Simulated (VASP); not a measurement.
# Rb2NaRhF6 (Fm-3m) in VASP: further runs

The runs below take Rb2NaRhF6 through single point, with r2SCAN.

Program: VASP 6.6.1. These are calculated values, not measurements. Logs are shortened: lines on timing, memory, paths and dates and some standing lists are left out, and cuts for length are marked.

## (1) The cell of the first run

Symmetry: Fm-3m, No. 225, cubic system. The conventional cell has a = 8.470 Å, b = 8.470 Å, c = 8.470 Å, α = 90.00°, β = 90.00°, γ = 90.00°. Within 3.0 Å of Na (site symmetry m-3m) lie 6 F at 2.25 Å. Within 2.6 Å of Rh (site symmetry m-3m) lie 6 F at 1.98 Å. Within 3.9 Å of Rb (site symmetry -43m) lie 12 F at 3.00 Å and 4 Na at 3.67 Å and 4 Rh at 3.67 Å. Within 2.6 Å of F (site symmetry 4mm) lie 1 Rh at 1.98 Å and 1 Na at 2.25 Å.

## (2) Single point, r2SCAN

The input, POSCAR:

```
Rb2NaRhF6
1.0
    0.0000000000      4.2350720000      4.2350720000
    4.2350720000      0.0000000000      4.2350720000
    4.2350720000      4.2350720000      0.0000000000
Na Rh Rb F
1 1 2 6
Direct
    0.5000000000      0.5000000000      0.5000000000
    0.0000000000      0.0000000000      0.0000000000
    0.2500000000      0.2500000000      0.2500000000
    0.7500000000      0.7500000000      0.7500000000
    0.7660000000      0.2340000000      0.2340000000
    0.2340000000      0.7660000000      0.2340000000
    0.2340000000      0.7660000000      0.7660000000
    0.7660000000      0.2340000000      0.7660000000
    0.2340000000      0.2340000000      0.7660000000
    0.7660000000      0.7660000000      0.2340000000
```

The input, INCAR.step1:

```
SYSTEM = Rb2NaRhF6
PREC = Accurate ; ENCUT = 520
ISMEAR = -1 ; SIGMA = 0.1
LREAL = .FALSE. ; LASPH = .TRUE.
NELM = 100 ; NBANDS = 52
GGA = PE ; ALGO = Normal
EDIFF = 1E-4 ; LWAVE = .TRUE.
LCHARG = .FALSE.
```

The input, INCAR.step2:

```
SYSTEM = Rb2NaRhF6
PREC = Accurate ; ENCUT = 520
EDIFF = 1E-6 ; ISMEAR = -1
SIGMA = 0.1 ; LREAL = .FALSE.
LASPH = .TRUE. ; NELM = 100
ALGO = Normal ; ISIF = 2
LWAVE = .FALSE. ; LCHARG = .FALSE.
METAGGA = R2SCAN ; LMIXTAU = .TRUE.
NBANDS = 52 ; ISTART = 1
```

The input, KPOINTS:

```
regular mesh
0
G
  5 5 5
  0 0 0
```

Potentials or basis: VASP PAW PBE potentials, release 64 (Na_pv, Rh_pv, Rb_sv, F).

Launch:

```bash
$ cat potpaw_PBE.64/Na_pv/POTCAR potpaw_PBE.64/Rh_pv/POTCAR potpaw_PBE.64/Rb_sv/POTCAR potpaw_PBE.64/F/POTCAR > POTCAR
$ cp INCAR.step1 INCAR
$ mpirun -np 1 vasp_std > vasp.out
$ cp INCAR.step2 INCAR
$ mpirun -np 1 vasp_std > vasp.out
```

OUTCAR:

```text
SYSTEM = Rb2NaRhF6
   PREC = Accurate
   ENCUT = 520
   EDIFF = 1E-6
   ISMEAR = -1
   LREAL = .FALSE.
   LASPH = .TRUE.
   NELM = 100
   ISIF = 2
   METAGGA = R2SCAN
   ISTART = 1

 ion  position               nearest neighbor table
   1  0.500  0.500  0.500-   5 2.25   6 2.25   7 2.25   8 2.25   9 2.25  10 2.25   3 3.67   4 3.67
                             3 3.67   3 3.67   3 3.67   4 3.67   4 3.67   4 3.67
   2  0.000  0.000  0.000-   5 1.98   6 1.98   7 1.98   8 1.98   9 1.98  10 1.98   3 3.67   4 3.67
                             4 3.67   4 3.67   4 3.67   3 3.67   3 3.67   3 3.67
   3  0.250  0.250  0.250-   5 3.00   8 3.00  10 3.00   6 3.00   7 3.00  10 3.00   7 3.00   8 3.00
                             9 3.00   5 3.00   6 3.00   9 3.00   2 3.67   1 3.67   2 3.67   2 3.67
   4  0.750  0.750  0.750-   7 3.00   8 3.00  10 3.00   5 3.00   6 3.00  10 3.00   5 3.00   8 3.00
                             9 3.00   6 3.00   7 3.00   9 3.00   1 3.67   2 3.67   1 3.67   1 3.67
   5  0.766  0.234  0.234-   2 1.98   1 2.25   4 3.00   4 3.00   3 3.00   3 3.00
   6  0.234  0.766  0.234-   2 1.98   1 2.25   4 3.00   4 3.00   3 3.00   3 3.00
   7  0.234  0.766  0.766-   2 1.98   1 2.25   4 3.00   4 3.00   3 3.00   3 3.00
   8  0.766  0.234  0.766-   2 1.98   1 2.25   4 3.00   4 3.00   3 3.00   3 3.00
   9  0.234  0.234  0.766-   2 1.98   1 2.25   4 3.00   4 3.00   3 3.00   3 3.00
  10  0.766  0.766  0.234-   2 1.98   1 2.25   4 3.00   4 3.00   3 3.00   3 3.00

  LATTYP: Found a face centered cubic cell.
 ALAT       =     8.4701440000

  Lattice vectors:

 A1 = (   0.0000000000,   4.2350720000,   4.2350720000)
 A2 = (   4.2350720000,   0.0000000000,   4.2350720000)
 A3 = (   4.2350720000,   4.2350720000,   0.0000000000)

Analysis of symmetry for initial positions (statically):
=====================================================================
 Subroutine PRICEL returns:
 Original cell was already a primitive cell.

 Routine SETGRP: Setting up the symmetry group for a
 face centered cubic supercell.

 Subroutine GETGRP returns: Found 48 space group operations
 (whereof 48 operations were pure point group operations)
 out of a pool of 48 trial point group operations.

The static configuration has the point symmetry O_h .

Analysis of symmetry for dynamics (positions and initial velocities):
=====================================================================
 Subroutine PRICEL returns:
 Original cell was already a primitive cell.

 Routine SETGRP: Setting up the symmetry group for a
 face centered cubic supercell.

 Subroutine GETGRP returns: Found 48 space group operations
 (whereof 48 operations were pure point group operations)
 out of a pool of 48 trial point group operations.

The dynamic configuration has the point symmetry O_h .

 Subroutine INISYM returns: Found 48 space group operations
 (whereof 48 operations are pure point group operations),
 and found     1 'primitive' translations

----------------------------------------------------------------------------------------

                                     Primitive cell

  volume of cell :     151.9191

  direct lattice vectors                    reciprocal lattice vectors
     0.000000000  4.235072000  4.235072000    -0.118061747  0.118061747  0.118061747
     4.235072000  0.000000000  4.235072000     0.118061747 -0.118061747  0.118061747
     4.235072000  4.235072000  0.000000000     0.118061747  0.118061747 -0.118061747

  length of vectors
     5.989296260  5.989296260  5.989296260     0.204488945  0.204488945  0.204488945

  position of ions in fractional coordinates (direct lattice)
     0.500000000  0.500000000  0.500000000
     0.000000000  0.000000000  0.000000000
     0.250000000  0.250000000  0.250000000
     0.750000000  0.750000000  0.750000000
     0.766000000  0.234000000  0.234000000
     0.234000000  0.766000000  0.234000000
     0.234000000  0.766000000  0.766000000
     0.766000000  0.234000000  0.766000000
     0.234000000  0.234000000  0.766000000
     0.766000000  0.766000000  0.234000000

  ion indices of the primitive-cell ions
   primitive index   ion index
                 1           1
                 2           2
                 3           3
                 4           4
                 5           5
                 6           6
                 7           7
                 8           8
                 9           9
                10          10

----------------------------------------------------------------------------------------

 KPOINTS: regular mesh

Automatic generation of k-mesh.
 Grid dimensions read from file:
 generate k-points for:    5    5    5

 Generating k-lattice:

  Cartesian coordinates                     Fractional coordinates (reciprocal lattice)
    -0.023612349  0.023612349  0.023612349     0.200000000  0.000000000  0.000000000
     0.023612349 -0.023612349  0.023612349     0.000000000  0.200000000  0.000000000
     0.023612349  0.023612349 -0.023612349     0.000000000  0.000000000  0.200000000

  Length of vectors
     0.040897789  0.040897789  0.040897789

  Shift w.r.t. Gamma in fractional coordinates (k-lattice)
     0.000000000  0.000000000  0.000000000

 Subroutine IBZKPT returns following result:
 ===========================================

 Found     10 irreducible k-points:

 Following reciprocal coordinates:
            Coordinates               Weight
  0.000000  0.000000  0.000000      1.000000
  0.200000  0.000000  0.000000      8.000000
  0.400000  0.000000  0.000000      8.000000
  0.200000  0.200000  0.000000      6.000000
  0.400000  0.200000  0.000000     24.000000
 -0.400000  0.200000  0.000000     24.000000
 -0.200000  0.200000  0.000000     12.000000
  0.400000  0.400000  0.000000      6.000000
 -0.400000  0.400000  0.000000     12.000000
 -0.400000  0.400000  0.200000     24.000000
   k-points           NKPTS =     10   k-points in BZ     NKDIM =     10   number of bands    NBANDS=     52
   number of dos      NEDOS =    301   number of ions     NIONS =     10
   total plane-waves  NPLWV = 110592
   dimension x,y,z NGX =    48 NGY =   48 NGZ =   48
   dimension x,y,z NGXF=    96 NGYF=   96 NGZF=   96
   ions per type =               1   1   2   6
   NGX,Y,Z   is equivalent  to a cutoff of  13.32, 13.32, 13.32 a.u.
   NGXF,Y,Z  is equivalent  to a cutoff of  26.65, 26.65, 26.65 a.u.
 SYSTEM =  Rb2NaRhF6
   PREC   = accura    normal or accurate (medium, high low for compatibility)
   ISTART =      1    job   : 0-new  1-cont  2-samecut
   ICHARG =      0    charge: 1-file 2-atom 10-const
   ISPIN  =      1    spin polarized calculation?
   LNONCOLLINEAR =      F non collinear calculations
   LSORBIT =      F    spin-orbit coupling
   LASPH  =      T    aspherical Exc in radial PAW
   ENCUT  =  520.0 eV  38.22 Ry    6.18 a.u.  11.14 11.14 11.14*2*pi/ulx,y,z
   NELM   =    100;   NELMIN=  2; NELMDL=  0     # of ELM steps
   EDIFF  = 0.1E-05   stopping-criterion for ELM
   LREAL  =      F    real-space projection
   EDIFFG = 0.1E-04   stopping-criterion for IOM
   NSW    =      0    number of steps for IOM
   IBRION =     -1    ionic relax: 0-MD 1-quasi-New 2-CG
   NFREE  =      0    steps in history (QN), initial steepest desc. (CG)
   ISIF   =      2    stress and relaxation
   ISYM   =      2    0-nonsym 1-usesym 2-fastsym
   POTIM  = 0.5000    time-step for ionic-motion
   TEBEG  =    0.0;   TEEND  =   0.0 temperature during run
   PSTRESS=    0.0 pullay stress
   NELECT =      82.0000    total number of electrons
   NUPDOWN=      -1.0000    fix difference up-down
   EMIN   =  10.00;   EMAX   =-10.00  energy-range for DOS
   EFERMI =   0.00;   METHOD = LEGACY
   ISMEAR =    -1;   SIGMA  =   0.10  broadening in eV -4-tet -1-fermi 0-gaus
   EFERMI_NEDOS =   21; number of points for ismear=-14 and -15
   IALGO  =     38    algorithm
   IMIX   =      4    mixing-type and parameters
     AMIX     =   0.40;   BMIX     =  1.00
     AMIX_MAG =   1.60;   BMIX_MAG =  1.00
  volume/ion in A,a.u.               =      15.19       102.52
  Fermi-wavevector in a.u.,A,eV,Ry     =   1.332934  2.518880 24.173649  1.776713
  Thomas-Fermi vector in A             =   2.461831
   LORBIT       =      0    0 simple, 1 ext, 2 COOP (PROOUT), +10 PAW based schemes
   METAGGA = R2SCAN    functional components
   LHFCALC =     F    Hartree Fock is set to
   AEXX    =    0.0000 exact exchange contribution
   IVDW    =     0    specifies the selected vdW correction
   LEPSILON=     F    determine dielectric tensor
   LRPA    =     F    only Hartree local field effects (RPA)
 non-spin polarized calculation
  energy-cutoff  :      520.00
  volume of cell :      151.92
 maximum number of plane-waves:      4117
 NGX is ok and might be reduce to    48
   NGX = 23   NGY = 23   NGZ = 23

 number of electron      81.9999997 magnetization

 Free energy of the ion-electron system (eV)
  ---------------------------------------------------
  ext. energy  EPLUGINS =         0.00000000
  ---------------------------------------------------
  free energy    TOTEN  =      -100.67911749 eV

  energy without entropy =     -100.67911041  energy(sigma->0) =     -100.67911395

 E-fermi :   1.8931     XC(G=0): -10.0092

 val. band max:        0.4836374825   @ k =   0.4000   0.4000   0.0000
 cond. band min:       3.1516777124   @ k =   0.4000   0.4000   0.0000
 fundamental gap:      2.6680402299
 Fermi energy:         1.8930880155

 k-point     1 :       0.0000    0.0000    0.0000
  band No.  band energies     occupation
      1     -47.0721      2.00000
      2     -47.0721      2.00000
      3     -47.0720      2.00000
      4     -25.2146      2.00000
      5     -25.0928      2.00000
      6     -23.3133      2.00000
[... 44 lines left out ...]
     51      11.2024      0.00000
     52      11.2024      0.00000
[... 493 lines left out ...]
     51      10.9253      0.00000
     52      11.1415      0.00000

------------------------ aborting loop because EDIFF is reached ----------------------------------------

  FORCE on cell =-STRESS in cart. coord.  units (eV):
  Direction    XX          YY          ZZ          XY          YZ          ZX
  --------------------------------------------------------------------------------------
  -------------------------------------------------------------------------------------
  Total        0.4035189      0.4035189      0.4035189      0.0000000      0.0000000     -0.0000000
  in kB        4.2556121      4.2556121      4.2556121      0.0000000      0.0000000     -0.0000000
  external PRESSURE =       4.2556121 kB  Pullay stress =       0.0000000 kB

 VOLUME and BASIS-vectors are now :
 -----------------------------------------------------------------------------
  energy-cutoff  :      520.00
  volume of cell :      151.92
      direct lattice vectors                 reciprocal lattice vectors
     0.000000000  4.235072000  4.235072000    -0.118061747  0.118061747  0.118061747
     4.235072000  0.000000000  4.235072000     0.118061747 -0.118061747  0.118061747
     4.235072000  4.235072000  0.000000000     0.118061747  0.118061747 -0.118061747

 POSITION                                       TOTAL-FORCE (eV/Angst)
 -----------------------------------------------------------------------------------
      4.23507      4.23507      4.23507         0.000000      0.000000      0.000000
      0.00000      0.00000      0.00000         0.000000      0.000000      0.000000
      2.11754      2.11754      2.11754         0.000000      0.000000      0.000000
      6.35261      6.35261      6.35261         0.000000      0.000000      0.000000
      1.98201      4.23507      4.23507         0.218028      0.000000      0.000000
      4.23507      1.98201      4.23507         0.000000      0.218028      0.000000
      6.48813      4.23507      4.23507        -0.218028      0.000000      0.000000
      4.23507      6.48813      4.23507         0.000000     -0.218028      0.000000
      4.23507      4.23507      1.98201         0.000000      0.000000      0.218028
      4.23507      4.23507      6.48813         0.000000      0.000000     -0.218028
 -----------------------------------------------------------------------------------
    total drift:                               -0.000000     -0.000000      0.000000

  FREE ENERGIE OF THE ION-ELECTRON SYSTEM (eV)
  ---------------------------------------------------
  free  energy   TOTEN  =      -100.6791174884 eV

  energy  without entropy=     -100.6791104095  energy(sigma->0) =     -100.67911395
```

Wall time 5.9 min (1 thread of Intel Xeon Platinum 8375C at 2.90GHz (Ice Lake), shared host); peak memory 0.41 GiB.

What came out:

| Quantity | Value |
| --- | --- |
| Free energy | -100.6791 eV |
| Pressure | 0.4 GPa |
| Largest force | 0.218 eV/Å |
| Band gap on the k mesh | 2.67 eV |

Forces on the atoms (eV/Å):
```
Na   0.000  0.000  0.000
Rh   0.000  0.000  0.000
Rb   0.000  0.000  0.000
Rb   0.000  0.000  0.000
F    0.218  0.000  0.000
F    0.000  0.218  0.000
F   -0.218  0.000  0.000
F    0.000 -0.218  0.000
F    0.000  0.000  0.218
F    0.000  0.000 -0.218
```

Levels at points of the mesh, in eV from the valence-band top:
| k point | band 37 | band 38 | band 39 | band 40 | band 41 | band 42 | band 43 | band 44 | band 45 | band 46 |
| --- | --- | --- | --- | --- | --- | --- | --- | --- | --- | --- |
| (0.00, 0.00, 0.00) | -2.93 | -2.93 | -0.14 | -0.14 | -0.14 | 3.02 | 3.02 | 5.31 | 7.69 | 7.69 |

Caveat: the PAW data sets were made with another functional, which shifts forces and pressure a little; an odd mesh through Γ misses points on the zone boundary, where band edges can lie.

(Continued in part 2 of 2.)
